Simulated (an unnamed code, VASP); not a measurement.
**Cs16H15 (V_H) in two plane-wave programs**

One calculation is typed for both programs; each brings its own data sets. How far apart do they land? The cell is taken from a series of runs on this material, whose earlier steps may have relaxed, scaled, displaced or heated it; both programs get it as it stands.

Main program and level: unnamed code; plane waves, with VASP 6.6.1 beside it; HSE06.

**1. The starting structure**

The cell holds 31 atoms: 16 Cs and 15 H. Cell: a = 10.825 Å, b = 10.825 Å, c = 10.825 Å, α = 109.5°, β = 109.5°, γ = 109.5°. It derives from CsH (CsH (Fm-3m)). Nearest the centre at fractional (0.500, 0.500, 0.500): Cs12 at 3.27 Å, Cs16 at 3.28 Å, Cs7 at 3.28 Å, Cs15 at 3.28 Å, Cs10 at 3.28 Å, Cs6 at 3.29 Å, H31 at 4.51 Å, H18 at 4.52 Å. The cell carries charge −1.

As a file:

```cif
data_structure
_symmetry_space_group_name_H-M 'P 1'
_symmetry_Int_Tables_number 1
_cell_length_a 10.8245
_cell_length_b 10.8245
_cell_length_c 10.8245
_cell_angle_alpha 109.471
_cell_angle_beta 109.471
_cell_angle_gamma 109.471
_cell_volume 976.34
loop_
_atom_site_label
_atom_site_type_symbol
_atom_site_fract_x
_atom_site_fract_y
_atom_site_fract_z
_atom_site_occupancy
Cs1 Cs 0.00044 0.00025 0.00029 1
Cs2 Cs 0.99936 0.25004 0.74887 1
Cs3 Cs 0.00048 0.50015 0.49952 1
Cs4 Cs 0.99928 0.74969 0.24868 1
Cs5 Cs 0.24991 0.99938 0.74965 1
Cs6 Cs 0.23806 0.23695 0.50077 1
Cs7 Cs 0.23754 0.49921 0.23718 1
Cs8 Cs 0.24995 0.74957 0.00071 1
Cs9 Cs 0.50030 0.00062 0.49896 1
Cs10 Cs 0.49955 0.23802 0.23610 1
Cs11 Cs 0.50028 0.50051 0.99908 1
Cs12 Cs 0.49952 0.76235 0.76075 1
Cs13 Cs 0.75013 0.99969 0.24928 1
Cs14 Cs 0.75020 0.24960 0.00071 1
Cs15 Cs 0.76258 0.49932 0.76153 1
Cs16 Cs 0.76253 0.76238 0.50065 1
H17 H 0.99931 0.99880 0.49910 1
H18 H 0.98863 0.24396 0.24440 1
H19 H 0.99946 0.49921 0.99993 1
H20 H 0.01257 0.75595 0.75668 1
H21 H 0.24431 0.98850 0.24395 1
H22 H 0.24324 0.24379 0.98621 1
H23 H 0.24364 0.49995 0.75544 1
H24 H 0.24401 0.75622 0.49854 1
H25 H 0.49930 0.99855 0.99944 1
H26 H 0.50059 0.24353 0.75672 1
H27 H 0.50083 0.75606 0.24412 1
H28 H 0.75600 0.01193 0.75564 1
H29 H 0.75621 0.24403 0.49868 1
H30 H 0.75589 0.49979 0.24351 1
H31 H 0.75615 0.75603 0.01070 1
```

**2. VASP: single point, HSE06**

With cell and atoms fixed, the geometry can't cause a difference; cores, projectors, grids and the points listed under the comparison can.

Lines of VASP's logs that name or quote its potential files are left out.

The run reads the wave functions of an earlier VASP run, which isn't shown here.

INCAR

```
SYSTEM = Cs16H15
PREC = Accurate
ENCUT = 400
EDIFF = 1E-06
NELM = 100
ISMEAR = 0
SIGMA = 0.01
LREAL = Auto
ALGO = Normal
LHFCALC = .TRUE.
AEXX = 0.25
GGA = PE
HFSCREEN = 0.208
LASPH = .TRUE.
NELECT = 160
NBANDS = 101
PRECFOCK = Fast
LORBIT = 11
LWAVE = .FALSE.
LCHARG = .FALSE.
ISIF = 2
```

POSCAR

```
Cs16H15
1.0
   -6.2495305367      6.2495305367      6.2495305367
    6.2495305367     -6.2495305367      6.2495305367
    6.2495305367      6.2495305367     -6.2495305367
Cs H
16 15
Direct
    0.0004352069      0.0002496685      0.0002882250
    0.9993646710      0.2500433588      0.7488723849
    0.0004775134      0.5001531693      0.4995229203
    0.9992787197      0.7496914831      0.2486755551
    0.2499050579      0.9993802647      0.7496485001
    0.2380571656      0.2369536752      0.5007704170
    0.2375363512      0.4992060770      0.2371783714
    0.2499455440      0.7495669715      0.0007137105
    0.5002964417      0.0006177657      0.4989613768
    0.4995496045      0.2380157225      0.2361009307
    0.5002780591      0.5005072339      0.9990846241
    0.4995153935      0.7623462283      0.7607485691
    0.7501274518      0.9996855639      0.2492836781
    0.7502037643      0.2495999805      0.0007074723
    0.7625757133      0.4993217989      0.7615293602
    0.7625274982      0.7623797251      0.5006536863
    0.9993076679      0.9988038991      0.4990982208
    0.9886279604      0.2439583789      0.2443957303
    0.9994619569      0.4992072989      0.9999266325
    0.0125715055      0.7559458257      0.7566768934
    0.2443079369      0.9884988947      0.2439536461
    0.2432381310      0.2437863671      0.9862071674
    0.2436351628      0.4999534735      0.7554376891
    0.2440096510      0.7562165993      0.4985403296
    0.4992950285      0.9985513479      0.9994395611
    0.5005907143      0.2435308353      0.7567223571
    0.5008313411      0.7560582734      0.2441180507
    0.7560025082      0.0119314809      0.7556423179
    0.7562146852      0.2440281645      0.4986751555
    0.7558945265      0.4997863984      0.2435129187
    0.7561481442      0.7560271994      0.0106973056
```

KPOINTS

```
Automatic mesh
0
Gamma
1 1 1
0 0 0
```

Potentials, in the order of the species: Cs_sv and H (PBE family, release 64).

Run with:

```
$ export OMP_NUM_THREADS=3
$ mpirun -np 1 vasp_gam
```

Numbers of over 12 decimals in the logs are rounded to 6 here.

What it wrote:

```text
[banner, memory and clock lines left out]
running    1 mpi-ranks, on    1 nodes
[...]
Offloading initialized ...    1 GPUs detected
[...]
LDA part: xc-table for (Slater+PW92), standard interpolation
 found WAVECAR, reading the header
 POSCAR, INCAR and KPOINTS ok, starting setup
[...]
reading WAVECAR
 the WAVECAR file was read successfully
 initial charge from wavefunction
 entering main loop
       N       E                     dE             d eps       ncg     rms          rms(c)
DAV:   1    -0.742886420899E+02   -0.74289E+02   -0.59779E+00   212   0.765E+00    0.398E+00
DAV:   2    -0.743200148547E+02   -0.31373E-01   -0.83203E-02   228   0.608E-01    0.254E+00
DAV:   3    -0.743121589811E+02    0.78559E-02   -0.78334E-03   236   0.252E-01    0.151E+00
DAV:   4    -0.743093582052E+02    0.28008E-02   -0.37957E-03   236   0.165E-01    0.891E-01
[...]
DAV:  14    -0.743088856267E+02   -0.18499E-05   -0.11730E-07   127   0.129E-03    0.453E-03
DAV:  15    -0.743088866987E+02   -0.10720E-05   -0.55827E-08   140   0.834E-04    0.270E-03
DAV:  16    -0.743088873245E+02   -0.62583E-06   -0.26756E-08   127   0.564E-04
   1 F= -.74308887E+02 E0= -.74308887E+02  d E =-.322668E-61
```

Parts of OUTCAR (step 2):

```text
  Total       14.3523878     14.3823354     14.3788045     -0.0387624     -0.0459208     -0.0358897
  in kB       23.5522590     23.6014030     23.5956088     -0.0636091     -0.0753560     -0.0588950
  external PRESSURE =      23.5830903 kB  Pullay stress =       0.0000000 kB

 POSITION                                       TOTAL-FORCE (eV/Angst)
 -----------------------------------------------------------------------------------
      0.00064      0.00296      0.00248        -0.001159     -0.002217      0.003768
     -0.00281      9.36301      3.12811        -0.002436      0.002911     -0.003411
      6.24452     -0.00095      0.00692         0.000843     -0.001107      0.001192
     -0.00570      3.11391      9.37614         0.000902      0.003594     -0.001018
      9.36882      0.00108      3.12250        -0.004590     -0.001528     -0.001402
      3.12268      3.13648     -0.16099         0.001610     -0.003780      0.025717
      3.11757     -0.15306      3.12204        -0.000495      0.022194      0.003365
      3.12686     -3.11794      6.24202        -0.003277      0.000688      0.002223
     -0.00448      6.24103      0.01220         0.003023      0.004171     -0.004280
     -0.15894      3.10998      3.13392         0.021532      0.003026     -0.002517
      6.24524      6.24238      0.01063         0.001377      0.001913     -0.001912
      6.39689      3.11175      3.13172        -0.022810      0.002060     -0.001591
      3.11753     -0.00172      9.37760        -0.002752     -0.000040     -0.001618
     -3.12412      3.13296      6.24388        -0.005029     -0.001349      0.000088
[...]
-----------------------------------------------------------------------------------
    total drift:                                0.000067      0.003838      0.002171

  FREE ENERGIE OF THE ION-ELECTRON SYSTEM (eV)
  ---------------------------------------------------
  free  energy   TOTEN  =       -74.3088873245 eV

  energy  without entropy=      -74.3088873245  energy(sigma->0) =      -74.30888732

[... 3 further parts left out ...]
[key lines of the parts left out:]
E-fermi :   2.9859
```

The run ends at a pressure of 2.36 GPa, with forces up to 0.026 eV/Å.

(Part 1 of 2 ends here.)

[Lines on the potential files, build, host, timing and source positions are cut from VASP's logs without a mark.]

[Logs are printed without paths, hosts, clocks, repeated set-up lines and the standing remarks that a program may print on its own settings, such as how far it seeks lower states.]

[Hosts, paths, dates, database ids (printed as entryN), source tags and the programs' standing remarks are cut or masked in the printed files.]

[VASP runs that did not converge can be left out without a line of their own.]
